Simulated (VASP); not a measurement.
Set up this calculation in VASP 6.6.1, as the native input.

```
Task                   : single point
Functional             : r2SCAN
Potentials or basis    : VASP PAW PBE potentials, release 64 (Rb_sv, Ca_sv, H)
Cutoff                 : 520 eV
k mesh                 : 6 × 6 × 6
Occupations            : gaussian, width 0.05 eV
Spin                   : no spin polarisation
Dipole correction      : no
Further INCAR settings : ALGO = Normal; EDIFF = 1e-07; NBANDS = 19
```

Crystal: RbCaH3.

```
Rb Ca H
1.0
     4.54700    0.00000    0.00000
     0.00000    4.54700    0.00000
     0.00000    0.00000    4.54700
Rb Ca H
1 1 3
Direct
  0.99365 0.99365 0.99365
  0.50000 0.50000 0.50000
  0.00000 0.50000 0.50000
  0.50000 0.00000 0.50000
  0.50000 0.50000 0.00000
```

This cell differs from its parent crystal: all Rb atoms moved -0.050 Å, as atom 1 along Cartesian [1 1 1].

These files were run (other wordings do the same):

POSCAR

```
RbCaH3
1.0
    4.5470000000      0.0000000000      0.0000000000
    0.0000000000      4.5470000000      0.0000000000
    0.0000000000      0.0000000000      4.5470000000
Rb Ca H
1 1 3
Direct
   -0.0063486944     -0.0063486944     -0.0063486944
    0.5000000000      0.5000000000      0.5000000000
    0.0000000000      0.5000000000      0.5000000000
    0.5000000000      0.0000000000      0.5000000000
    0.5000000000      0.5000000000      0.0000000000
```

INCAR.step1

```
SYSTEM = RbCaH3
PREC     = Accurate       ! precision mode
ENCUT    = 520            ! plane-wave cutoff, eV
ISMEAR   = 0              ! smearing method
SIGMA    = 0.05           ! smearing width, eV
LREAL    = .FALSE.        ! projectors in reciprocal space
LASPH    = .TRUE.         ! aspherical terms in the spheres
NELM     = 60             ! most SCF steps
NBANDS   = 19             ! bands
GGA      = PE             ! functional
ALGO     = Normal         ! electronic algorithm
EDIFF    = 1E-4           ! SCF threshold, eV
LWAVE    = .TRUE.         ! write WAVECAR
LCHARG   = .FALSE.        ! write CHGCAR
```

INCAR.step2

```
SYSTEM = RbCaH3
PREC     = Accurate       ! precision mode
ENCUT    = 520            ! plane-wave cutoff, eV
EDIFF    = 1E-7           ! SCF threshold, eV
ISMEAR   = 0              ! smearing method
SIGMA    = 0.05           ! smearing width, eV
LREAL    = .FALSE.        ! projectors in reciprocal space
LASPH    = .TRUE.         ! aspherical terms in the spheres
NELM     = 60             ! most SCF steps
ALGO     = Normal         ! electronic algorithm
ISIF     = 2              ! what is computed and relaxed
LWAVE    = .FALSE.        ! write WAVECAR
LCHARG   = .FALSE.        ! write CHGCAR
METAGGA  = R2SCAN         ! meta-GGA
LMIXTAU  = .TRUE.       
NBANDS   = 19             ! bands
ISTART   = 1
```

KPOINTS

```
regular mesh
0
G
  6 6 6
  0 0 0
```

Potentials or basis: VASP PAW PBE potentials, release 64 (Rb_sv, Ca_sv, H).

Run with:

```bash
$ cat potpaw_PBE.64/Rb_sv/POTCAR potpaw_PBE.64/Ca_sv/POTCAR potpaw_PBE.64/H/POTCAR > POTCAR
$ cp INCAR.step1 INCAR
$ mpirun -np 1 vasp_std > vasp.out
$ cp INCAR.step2 INCAR
$ mpirun -np 1 vasp_std > vasp.out
```

It gave:

```json
{"Pressure": "-0.5 GPa", "Largest force": "0.056 eV/Å", "Band gap on the k mesh": "3.78 eV, direct"}
```

Caveat: the cell differs from its parent crystal (all Rb atoms moved -0.050 Å, as atom 1 along Cartesian [1 1 1]); the PAW data sets were made with another functional, which shifts forces and pressure a little.

Wall time 120 s on 1 thread of Intel(R) Xeon(R) 6975P-C (Granite Rapids) (shared host), peak memory 0.25 GiB.
